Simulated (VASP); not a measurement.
# SnPt3 (Pm-3m) in VASP: further runs, part 2 of 2

VASP 6.6.1.

### Step 3. Relaxation of the atoms, r2SCAN

This run uses another cell than the first one, of 16.96 Å³/atom.

Input file POSCAR:

```
SnPt3
1.0
    4.0781740400      0.0000000000      0.0000000000
    0.0000000000      4.0781740400      0.0000000000
    0.0000000000      0.0000000000      4.0781740400
Sn Pt
1 3
Direct
    0.0000000000      0.0000000000      0.0000000000
    0.0000000000      0.5000000000      0.5000000000
    0.5000000000      0.0000000000      0.5000000000
    0.5000000000      0.5000000000      0.0000000000
```

Input file INCAR.step1:

```
PREC     = Accurate       # precision mode
ENCUT    = 520            # plane-wave cutoff, eV
ISMEAR   = -1             # smearing method
SIGMA    = 0.1            # smearing width, eV
LREAL    = F              # projectors in reciprocal space
LASPH    = T              # aspherical terms in the spheres
NELM     = 60             # most SCF steps
GGA      = PE             # functional
ALGO     = Normal         # electronic algorithm
EDIFF    = 1E-4           # SCF threshold, eV
LWAVE    = T              # write WAVECAR
LCHARG   = F              # write CHGCAR
```

Input file INCAR.step2:

```
PREC     = Accurate       # precision mode
ENCUT    = 520            # plane-wave cutoff, eV
EDIFF    = 1E-6           # SCF threshold, eV
ISMEAR   = -1             # smearing method
SIGMA    = 0.1            # smearing width, eV
LREAL    = F              # projectors in reciprocal space
LASPH    = T              # aspherical terms in the spheres
NELM     = 60             # most SCF steps
ALGO     = Normal         # electronic algorithm
ISIF     = 2              # what is computed and relaxed
LWAVE    = F              # write WAVECAR
LCHARG   = F              # write CHGCAR
METAGGA  = R2SCAN         # meta-GGA
LMIXTAU  = T            
IBRION   = 2              # ionic algorithm
NSW      = 50             # ionic steps
EDIFFG   = -0.01          # ionic threshold
ISTART   = 1
```

Input file KPOINTS:

```
regular mesh
0
Gamma
  8 8 8
```

Potentials or basis: VASP PAW PBE potentials, release 64 (Sn_d, Pt).

Launch:

```sh
cat potpaw_PBE.64/Sn_d/POTCAR potpaw_PBE.64/Pt/POTCAR > POTCAR
cp INCAR.step1 INCAR
mpirun -np 1 vasp_std > vasp.out
cp INCAR.step2 INCAR
mpirun -np 1 vasp_std > vasp.out
```

OUTCAR:

```text
PREC = Accurate
   ENCUT = 520
   EDIFF = 1E-6
   ISMEAR = -1
   LREAL = F
   LASPH = T
   NELM = 60
   ISIF = 2
   METAGGA = R2SCAN
   IBRION = 2
   NSW = 50
   EDIFFG = -0.01
   ISTART = 1

 ion  position               nearest neighbor table
   1  0.000  0.000  0.000-   2 2.88   3 2.88   4 2.88   2 2.88   3 2.88   2 2.88   4 2.88   2 2.88
                             3 2.88   4 2.88   3 2.88   4 2.88
   2  0.000  0.500  0.500-   1 2.88   3 2.88   4 2.88   1 2.88   4 2.88   1 2.88   3 2.88   1 2.88
                             3 2.88   4 2.88   4 2.88   3 2.88
   3  0.500  0.000  0.500-   1 2.88   2 2.88   4 2.88   1 2.88   4 2.88   2 2.88   4 2.88   4 2.88
                             1 2.88   2 2.88   1 2.88   2 2.88
   4  0.500  0.500  0.000-   1 2.88   2 2.88   3 2.88   2 2.88   3 2.88   1 2.88   3 2.88   3 2.88
                             1 2.88   2 2.88   2 2.88   1 2.88

  LATTYP: Found a simple cubic cell.
 ALAT       =     4.0781740400

  Lattice vectors:

 A1 = (   4.0781740400,   0.0000000000,   0.0000000000)
 A2 = (   0.0000000000,   4.0781740400,   0.0000000000)
 A3 = (   0.0000000000,   0.0000000000,   4.0781740400)

Analysis of symmetry for initial positions (statically):
=====================================================================
 Subroutine PRICEL returns:
 Original cell was already a primitive cell.

 Routine SETGRP: Setting up the symmetry group for a
 simple cubic supercell.

 Subroutine GETGRP returns: Found 48 space group operations
 (whereof 48 operations were pure point group operations)
 out of a pool of 48 trial point group operations.

The static configuration has the point symmetry O_h .

Analysis of symmetry for dynamics (positions and initial velocities):
=====================================================================
 Subroutine PRICEL returns:
 Original cell was already a primitive cell.

[... 129 lines left out ...]
   IMIX   =      4    mixing-type and parameters
     AMIX     =   0.40;   BMIX     =  1.00
     AMIX_MAG =   1.60;   BMIX_MAG =  1.00
  volume/ion in A,a.u.               =      16.96       114.43
  Fermi-wavevector in a.u.,A,eV,Ry     =   1.417185  2.678092 27.326133  2.008414
  Thomas-Fermi vector in A             =   2.538442
   LORBIT       =      0    0 simple, 1 ext, 2 COOP (PROOUT), +10 PAW based schemes
   METAGGA = R2SCAN    functional components
   LHFCALC =     F    Hartree Fock is set to
   AEXX    =    0.0000 exact exchange contribution
   IVDW    =     0    specifies the selected vdW correction
   LEPSILON=     F    determine dielectric tensor
   LRPA    =     F    only Hartree local field effects (RPA)
 conjugate gradient relaxation of ions
 non-spin polarized calculation
  energy-cutoff  :      520.00
  volume of cell :       67.83
 maximum number of plane-waves:      1856
   NGX = 15   NGY = 15   NGZ = 15

 number of electron      43.9999984 magnetization

 Free energy of the ion-electron system (eV)
  ---------------------------------------------------
  ext. energy  EPLUGINS =         0.00000000
  ---------------------------------------------------
  free energy    TOTEN  =      -180.77684116 eV

  energy without entropy =     -180.73598658  energy(sigma->0) =     -180.75641387

 E-fermi :  10.7770     XC(G=0): -13.8800

 val. band max:       10.6618376144   @ k =   0.1250   0.1250   0.0000
 cond. band min:      10.7797820904   @ k =   0.5000   0.3750   0.3750
 fundamental gap:      0.1179444760
 Fermi energy:        10.7770302794

 k-point     1 :       0.0000    0.0000    0.0000
  band No.  band energies     occupation
      1     -11.8633      2.00000
      2     -11.8633      2.00000
      3     -11.8542      2.00000
      4     -11.8542      2.00000
      5     -11.8542      2.00000
      6      -1.0534      2.00000
[... 685 lines left out ...]
     25      14.2511      0.00000
     26      16.2734      0.00000

 [... further k-points ...]

------------------------ aborting loop because EDIFF is reached ----------------------------------------

  FORCE on cell =-STRESS in cart. coord.  units (eV):
  Direction    XX          YY          ZZ          XY          YZ          ZX
  --------------------------------------------------------------------------------------
  -------------------------------------------------------------------------------------
  Total       -3.0883229     -3.0883229     -3.0883229      0.0000000     -0.0000000     -0.0000000
  in kB      -72.9518020    -72.9518020    -72.9518020      0.0000000     -0.0000000     -0.0000000
  external PRESSURE =     -72.9518020 kB  Pullay stress =       0.0000000 kB

 VOLUME and BASIS-vectors are now :
 -----------------------------------------------------------------------------
  energy-cutoff  :      520.00
  volume of cell :       67.83
      direct lattice vectors                 reciprocal lattice vectors
     4.078174040  0.000000000  0.000000000     0.245207779  0.000000000  0.000000000
     0.000000000  4.078174040  0.000000000     0.000000000  0.245207779  0.000000000
     0.000000000  0.000000000  4.078174040     0.000000000  0.000000000  0.245207779

 POSITION                                       TOTAL-FORCE (eV/Angst)
 -----------------------------------------------------------------------------------
      0.00000      0.00000      0.00000         0.000000      0.000000      0.000000
      0.00000      2.03909      2.03909         0.000000      0.000000      0.000000
      2.03909      0.00000      2.03909         0.000000      0.000000      0.000000
      2.03909      2.03909      0.00000         0.000000      0.000000      0.000000
 -----------------------------------------------------------------------------------
    total drift:                                0.000000      0.000000     -0.000000

  FREE ENERGIE OF THE ION-ELECTRON SYSTEM (eV)
  ---------------------------------------------------
  free  energy   TOTEN  =      -180.7768411628 eV

  energy  without entropy=     -180.7359865762  energy(sigma->0) =     -180.75641387

 reached required accuracy - stopping structural energy minimisation
```

OUTCAR.step1:

```text
PREC = Accurate
   ENCUT = 520
   ISMEAR = -1
   LREAL = F
   LASPH = T
[... 926 lines left out ...]
      0.00000      0.00000      0.00000         0.000000      0.000000      0.000000
      0.00000      2.03909      2.03909         0.000000      0.000000      0.000000
      2.03909      0.00000      2.03909         0.000000      0.000000      0.000000
      2.03909      2.03909      0.00000         0.000000      0.000000      0.000000
 -----------------------------------------------------------------------------------
    total drift:                                0.000000      0.000000     -0.000000

  FREE ENERGIE OF THE ION-ELECTRON SYSTEM (eV)
  ---------------------------------------------------
  free  energy   TOTEN  =       -23.6334772236 eV

  energy  without entropy=      -23.5900905804  energy(sigma->0) =      -23.61178390
```

OSZICAR.step1:

```text
N       E                     dE             d eps       ncg     rms          rms(c)
DAV:   1     0.404492599353E+03    0.40449E+03   -0.21486E+04  1894   0.225E+03
DAV:   2     0.180272006956E+02   -0.38647E+03   -0.37711E+03  1956   0.549E+02
DAV:   3    -0.226699424034E+02   -0.40697E+02   -0.37593E+02  2146   0.138E+02
DAV:   4    -0.244943017183E+02   -0.18244E+01   -0.17973E+01  2096   0.295E+01
DAV:   5    -0.245402922418E+02   -0.45991E-01   -0.45924E-01  2308   0.490E+00    0.158E+01
DAV:   6    -0.237404287978E+02    0.79986E+00   -0.26207E+00  1938   0.109E+01    0.804E+00
DAV:   7    -0.236468618690E+02    0.93567E-01   -0.15850E-01  2450   0.391E+00    0.359E+00
DAV:   8    -0.236348151090E+02    0.12047E-01   -0.38782E-02  2350   0.162E+00    0.333E-01
DAV:   9    -0.236334809559E+02    0.13342E-02   -0.78560E-03  2334   0.104E+00    0.594E-02
DAV:  10    -0.236334772236E+02    0.37323E-05   -0.26503E-04  1450   0.180E-01
   1 F= -.23633477E+02 E0= -.23611784E+02  d E =-.433866E-01
```

It took 3.1 min on 1 thread of Oxide Virtual Turin-like, shared host; peak memory 0.17 GiB.

What came out:

| Property | Result |
| --- | --- |
| Free energy | -180.7768 eV |
| Pressure after relaxing | -7.3 GPa |
| Band gap on the k mesh | zero (bands 22 and 23 overlap by 0.45 eV) |

Final structure:
```yaml
crystal:
  lattice:
    - [4.07817, 0.00000, 0.00000]
    - [0.00000, 4.07817, 0.00000]
    - [0.00000, 0.00000, 4.07817]
  atoms:
    - { symbol: Sn, position: [0.00000, 0.00000, 0.00000] }
    - { symbol: Pt, position: [0.00000, 0.50000, 0.50000] }
    - { symbol: Pt, position: [0.50000, 0.00000, 0.50000] }
    - { symbol: Pt, position: [0.50000, 0.50000, 0.00000] }
```

Caveat: the relaxation stopped at its first step, so nothing moved; the PAW data sets were made with another functional, which shifts forces and pressure a little; spin-orbit coupling is left out, which moves the levels of the heavy elements.

The gap in the log of VASP goes by the Fermi energy; the results here count the filled bands.